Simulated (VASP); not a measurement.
# TaO2 (Cmmm) in VASP: a series of runs

The runs below take TaO2 through single point, with PBEsol.

Program: VASP 6.6.1. These are calculated values, not measurements. Logs are shortened: lines on timing, memory, paths and dates and some standing lists are left out, and cuts for length are marked.

### Step 1. The cell of the first run

The structure is orthorhombic, space group Cmmm (No. 65). The conventional cell has a = 6.932 Å, b = 7.072 Å, c = 2.851 Å, α = 90.00°, β = 90.00°, γ = 90.00°. Within 2.7 Å of Ta (site symmetry mmm) lie 6 O at 2.03 to 2.05 Å. Within 2.6 Å of Ta (site symmetry mmm) lie 6 O at 1.99 to 2.08 Å. Within 2.7 Å of O (site symmetry m2m) lie 3 Ta at 2.03 to 2.08 Å. O (site symmetry 2mm) has 3 Ta at 1.99 to 2.05 Å within 2.6 Å.

### Step 2. Single point, PBEsol (strain -0.0200 x Voigt [0, 0, 0, 0, 0, 1])

File INCAR:

```
ALGO = Normal ; EDIFF = 1E-6
ENCUT = 520 ; GGA = PS
ISIF = 2 ; ISMEAR = 0
LASPH = T ; LCHARG = F
LREAL = F ; LWAVE = F
NBANDS = 32 ; NELM = 100
PREC = Accurate ; SIGMA = 0.15
```

File KPOINTS:

```
k-points
0
Gamma
  10 10 16
```

File POSCAR:

```
TaO2
1.0
    4.9509447791     -0.0495094478      0.0000000000
   -0.0495094478      4.9509447791      0.0000000000
    0.0000000000      0.0000000000      2.8508241367
Ta O
2 4
Direct
    0.0000000000      0.0000000000      0.5000000000
    0.5000000000      0.5000000000      0.0000000000
    0.7134360097      0.2865639903      0.5000000000
    0.2865639903      0.7134360097      0.5000000000
    0.2134360097      0.2134360097      0.0000000000
    0.7865639903      0.7865639903      0.0000000000
```

Potentials or basis: VASP PAW PBE potentials, release 64 (Ta_pv, O).

Launch:

```sh
$ cat potpaw_PBE.64/Ta_pv/POTCAR potpaw_PBE.64/O/POTCAR > POTCAR
$ mpirun -np 1 vasp_std > vasp.out
```

OUTCAR:

```text
EDIFF = 1E-6
   ENCUT = 520
   GGA = PS
   ISIF = 2
   ISMEAR = 0
   LASPH = T
   LREAL = F
   NELM = 100
   PREC = Accurate

 ion  position               nearest neighbor table
   1  0.000  0.000  0.500-   3 2.03   4 2.03   5 2.05   6 2.05   5 2.05   6 2.05
   2  0.500  0.500  0.000-   5 1.99   6 1.99   3 2.08   4 2.08   3 2.08   4 2.08
   3  0.713  0.287  0.500-   1 2.03   2 2.08   2 2.08
   4  0.287  0.713  0.500-   1 2.03   2 2.08   2 2.08
   5  0.213  0.213  0.000-   2 1.99   1 2.05   1 2.05
   6  0.787  0.787  0.000-   2 1.99   1 2.05   1 2.05

  LATTYP: Found a base centered orthorhombic cell.
 ALAT       =     6.9316763206
 B/A-ratio  =     1.0202020202
 C/A-ratio  =     0.4112748497

  Lattice vectors:

 A1 = (   4.9509447791,  -0.0495094478,   0.0000000000)
 A2 = (  -0.0495094478,   4.9509447791,   0.0000000000)
 A3 = (   0.0000000000,   0.0000000000,   2.8508241367)

Analysis of symmetry for initial positions (statically):
=====================================================================
 Subroutine PRICEL returns:
 Original cell was already a primitive cell.

 Routine SETGRP: Setting up the symmetry group for a
 base centered orthorhombic supercell.

 Subroutine GETGRP returns: Found  8 space group operations
 (whereof  8 operations were pure point group operations)
 out of a pool of  8 trial point group operations.

The static configuration has the point symmetry D_2h.

Analysis of symmetry for dynamics (positions and initial velocities):
=====================================================================
 Subroutine PRICEL returns:
 Original cell was already a primitive cell.

 Routine SETGRP: Setting up the symmetry group for a
 base centered orthorhombic supercell.

 Subroutine GETGRP returns: Found  8 space group operations
 (whereof  8 operations were pure point group operations)
 out of a pool of  8 trial point group operations.

The dynamic configuration has the point symmetry D_2h.

 Subroutine INISYM returns: Found  8 space group operations
 (whereof  8 operations are pure point group operations),
 and found     1 'primitive' translations

----------------------------------------------------------------------------------------

                                     Primitive cell

  volume of cell :      69.8720

  direct lattice vectors                    reciprocal lattice vectors
     4.950944779 -0.049509448  0.000000000     0.202001851  0.002020019  0.000000000
[... 97 lines left out ...]
   NSW    =      0    number of steps for IOM
   IBRION =     -1    ionic relax: 0-MD 1-quasi-New 2-CG
   NFREE  =      0    steps in history (QN), initial steepest desc. (CG)
   ISIF   =      2    stress and relaxation
   ISYM   =      2    0-nonsym 1-usesym 2-fastsym
   POTIM  = 0.5000    time-step for ionic-motion
   TEBEG  =    0.0;   TEEND  =   0.0 temperature during run
   PSTRESS=    0.0 pullay stress
   NELECT =      46.0000    total number of electrons
   NUPDOWN=      -1.0000    fix difference up-down
   EMIN   =  10.00;   EMAX   =-10.00  energy-range for DOS
   EFERMI =   0.00;   METHOD = LEGACY
   ISMEAR =     0;   SIGMA  =   0.15  broadening in eV -4-tet -1-fermi 0-gaus
   EFERMI_NEDOS =   21; number of points for ismear=-14 and -15
   IALGO  =     38    algorithm
   IMIX   =      4    mixing-type and parameters
     AMIX     =   0.40;   BMIX     =  1.00
     AMIX_MAG =   1.60;   BMIX_MAG =  1.00
  volume/ion in A,a.u.               =      11.65        78.59
  Fermi-wavevector in a.u.,A,eV,Ry     =   1.424163  2.691278 27.595887  2.028240
  Thomas-Fermi vector in A             =   2.544683
   LORBIT       =      0    0 simple, 1 ext, 2 COOP (PROOUT), +10 PAW based schemes
   GGA     = PS    functional components
   LHFCALC =     F    Hartree Fock is set to
   AEXX    =    0.0000 exact exchange contribution
   IVDW    =     0    specifies the selected vdW correction
   LEPSILON=     F    determine dielectric tensor
   LRPA    =     F    only Hartree local field effects (RPA)
 non-spin polarized calculation
 Gauss-broadening in eV      SIGMA  =   0.15
  energy-cutoff  :      520.00
  volume of cell :       69.87
 maximum number of plane-waves:      1900
 NGX is ok and might be reduce to    40
   NGX = 19   NGY = 19   NGZ = 11

 number of electron      45.9999987 magnetization

 Free energy of the ion-electron system (eV)
  ---------------------------------------------------
  ext. energy  EPLUGINS =         0.00000000
  ---------------------------------------------------
  free energy    TOTEN  =       -61.74706137 eV

  energy without entropy =      -61.72248324  energy(sigma->0) =      -61.73477230

 E-fermi :   5.6040     XC(G=0): -11.7267

 val. band max:        5.6029715296   @ k =   0.4000   0.0000   0.3125
 cond. band min:       5.6041698703   @ k =   0.2000   0.2000   0.3750
 fundamental gap:      0.0011983407
 Fermi energy:         5.6039747277

 k-point     1 :       0.0000    0.0000    0.0000
  band No.  band energies     occupation
      1     -30.8659      2.00000
      2     -30.8247      2.00000
      3     -30.5699      2.00000
      4     -30.4908      2.00000
      5     -30.1861      2.00000
      6     -30.1053      2.00000
[... 829 lines left out ...]
     31      11.5331      0.00000
     32      11.7039      0.00000

 [... further k-points ...]

------------------------ aborting loop because EDIFF is reached ----------------------------------------

  FORCE on cell =-STRESS in cart. coord.  units (eV):
  Direction    XX          YY          ZZ          XY          YZ          ZX
  --------------------------------------------------------------------------------------
  -------------------------------------------------------------------------------------
  Total        0.3692938      0.3692938      0.4906246      2.4893245      0.0000000      0.0000000
  in kB        8.4679718      8.4679718     11.2501089     57.0806535      0.0000000      0.0000000
  external PRESSURE =       9.3953508 kB  Pullay stress =       0.0000000 kB

 VOLUME and BASIS-vectors are now :
 -----------------------------------------------------------------------------
  energy-cutoff  :      520.00
  volume of cell :       69.87
      direct lattice vectors                 reciprocal lattice vectors
     4.950944779 -0.049509448  0.000000000     0.202001851  0.002020019  0.000000000
    -0.049509448  4.950944779  0.000000000     0.002020019  0.202001851  0.000000000
     0.000000000  0.000000000  2.850824137     0.000000000  0.000000000  0.350775759

 POSITION                                       TOTAL-FORCE (eV/Angst)
 -----------------------------------------------------------------------------------
      0.00000      0.00000      1.42541         0.000000     -0.000000     -0.000000
      2.45072      2.45072      0.00000        -0.000000     -0.000000     -0.000000
      3.51799      1.38344      1.42541         0.059477     -0.059477     -0.000000
      1.38344      3.51799      1.42541        -0.059477      0.059477      0.000000
      1.04614      1.04614      0.00000        -0.081641     -0.081641     -0.000000
      3.85529      3.85529      0.00000         0.081641      0.081641      0.000000
 -----------------------------------------------------------------------------------
    total drift:                                0.000000     -0.000000      0.000000

  FREE ENERGIE OF THE ION-ELECTRON SYSTEM (eV)
  ---------------------------------------------------
  free  energy   TOTEN  =       -61.7470613667 eV

  energy  without entropy=      -61.7224832361  energy(sigma->0) =      -61.73477230
```

It took 5.6 min on 1 thread of Intel Xeon Platinum 8488C (Sapphire Rapids), shared host; peak memory 0.56 GiB.

What came out:

```
Free energy            : -61.7471 eV
Pressure               : 0.9 GPa
Largest force          : 0.115 eV/Å
Band gap on the k mesh : zero (bands 23 and 24 overlap by 2.69 eV)
```

Forces on the atoms (eV/Å):
```
Ta   0.000  0.000  0.000
Ta   0.000  0.000  0.000
O    0.059 -0.059  0.000
O   -0.059  0.059  0.000
O   -0.082 -0.082  0.000
O    0.082  0.082  0.000
```

Stress tensor (GPa, compression positive):
```
0.85 5.71 0.00
5.71 0.85 0.00
0.00 0.00 1.13
```

Levels at points of the mesh, in eV from the Fermi level:
```
           k point  band 19  band 20  band 21  band 22  band 23  band 24  band 25  band 26  band 27  band 28
(0.00, 0.00, 0.00)    -4.06    -3.96    -3.71    -3.23    -1.77    -1.37     0.44     1.73     1.75     2.88
(0.50, 0.00, 0.00)    -4.62    -4.31    -3.97    -3.95    -0.82    -0.73     2.28     2.30     2.48     2.61
(0.50, 0.50, 0.00)    -4.75    -4.74    -4.21    -3.94    -1.67    -1.56     1.79     1.81     2.63     2.79
(0.00, 0.00, 0.50)    -5.63    -5.41    -4.59    -4.37     1.13     1.18     1.51     1.64     4.23     4.35
(0.50, 0.00, 0.50)    -5.16    -5.04    -4.40    -4.24    -0.60    -0.55     2.10     2.31     4.21     4.39
(0.50, 0.50, 0.50)    -4.86    -4.52    -3.94    -3.88     0.64     0.70     0.97     1.18     4.26     4.36
```

Caveat: the cell differs from its parent crystal (strain -0.0200 x Voigt [0, 0, 0, 0, 0, 1]); the PAW data sets were made with another functional, which shifts forces and pressure a little; spin-orbit coupling is left out, which moves the levels of the heavy elements.

### Step 3. Single point, PBEsol (strain +0.0100 x Voigt [0, 0, 0, 0, 0, 1])

File INCAR:

```
SYSTEM = TaO2
PREC = Accurate ; ENCUT = 520
EDIFF = 1E-7 ; ISMEAR = 0
SIGMA = 0.15 ; LREAL = .False.
LASPH = .True. ; NELM = 100
ALGO = Normal ; ISIF = 2
LWAVE = .False. ; LCHARG = .True.
GGA = PS ; LELF = .True.
LVHAR = .True. ; NBANDS = 32
```

File KPOINTS:

```
regular mesh
0
Gamma
  10 10 16
  0 0 0
```

Changes to POSCAR since step 2:

```diff
@@ -2,4 +2,4 @@
 1.0
-    4.9509447791     -0.0495094478      0.0000000000
-   -0.0495094478      4.9509447791      0.0000000000
+    4.9509447791      0.0247547239      0.0000000000
+    0.0247547239      4.9509447791      0.0000000000
     0.0000000000      0.0000000000      2.8508241367
```

Potentials or basis: VASP PAW PBE potentials, release 64 (Ta_pv, O).

Launch:

```sh
$ cat potpaw_PBE.64/Ta_pv/POTCAR potpaw_PBE.64/O/POTCAR > POTCAR
$ mpirun -np 1 vasp_std > vasp.out
```

It took 7.1 min on 1 thread of Intel Xeon Platinum 8488C (Sapphire Rapids), shared host; peak memory 0.55 GiB.

It converged, with:

| Item | Value |
| --- | --- |
| Free energy | -61.7657 eV |
| Pressure | 0.8 GPa |
| Largest force | 0.056 eV/Å |
| Band gap on the k mesh | zero (bands 23 and 24 overlap by 2.73 eV) |

Forces in eV/Å, atoms in the order of the input:
```
Ta   0.000  0.000  0.000
Ta   0.000  0.000  0.000
O   -0.040  0.040  0.000
O    0.040 -0.040  0.000
O    0.030  0.030  0.000
O   -0.030 -0.030  0.000
```

Stress tensor (GPa, compression positive):
```
 0.71 -2.85  0.00
-2.85  0.71  0.00
 0.00  0.00  1.01
```

Levels at points of the mesh, in eV from the Fermi level:
```
           k point  band 19  band 20  band 21  band 22  band 23  band 24  band 25  band 26  band 27  band 28
(0.00, 0.00, 0.00)    -4.04    -3.99    -3.73    -3.23    -1.77    -1.38     0.44     1.74     1.75     2.88
(0.50, 0.00, 0.00)    -4.54    -4.39    -3.97    -3.96    -0.80    -0.75     2.29     2.30     2.52     2.58
(0.50, 0.50, 0.00)    -4.75    -4.75    -4.14    -4.01    -1.64    -1.58     1.80     1.80     2.67     2.75
(0.00, 0.00, 0.50)    -5.57    -5.47    -4.54    -4.43     1.14     1.17     1.54     1.61     4.26     4.32
(0.50, 0.00, 0.50)    -5.13    -5.07    -4.36    -4.28    -0.59    -0.56     2.15     2.26     4.26     4.35
(0.50, 0.50, 0.50)    -4.78    -4.61    -3.92    -3.89     0.65     0.68     1.02     1.12     4.29     4.34
```

Caveat: the cell differs from its parent crystal (strain +0.0100 x Voigt [0, 0, 0, 0, 0, 1]); the PAW data sets were made with another functional, which shifts forces and pressure a little; spin-orbit coupling is left out, which moves the levels of the heavy elements.
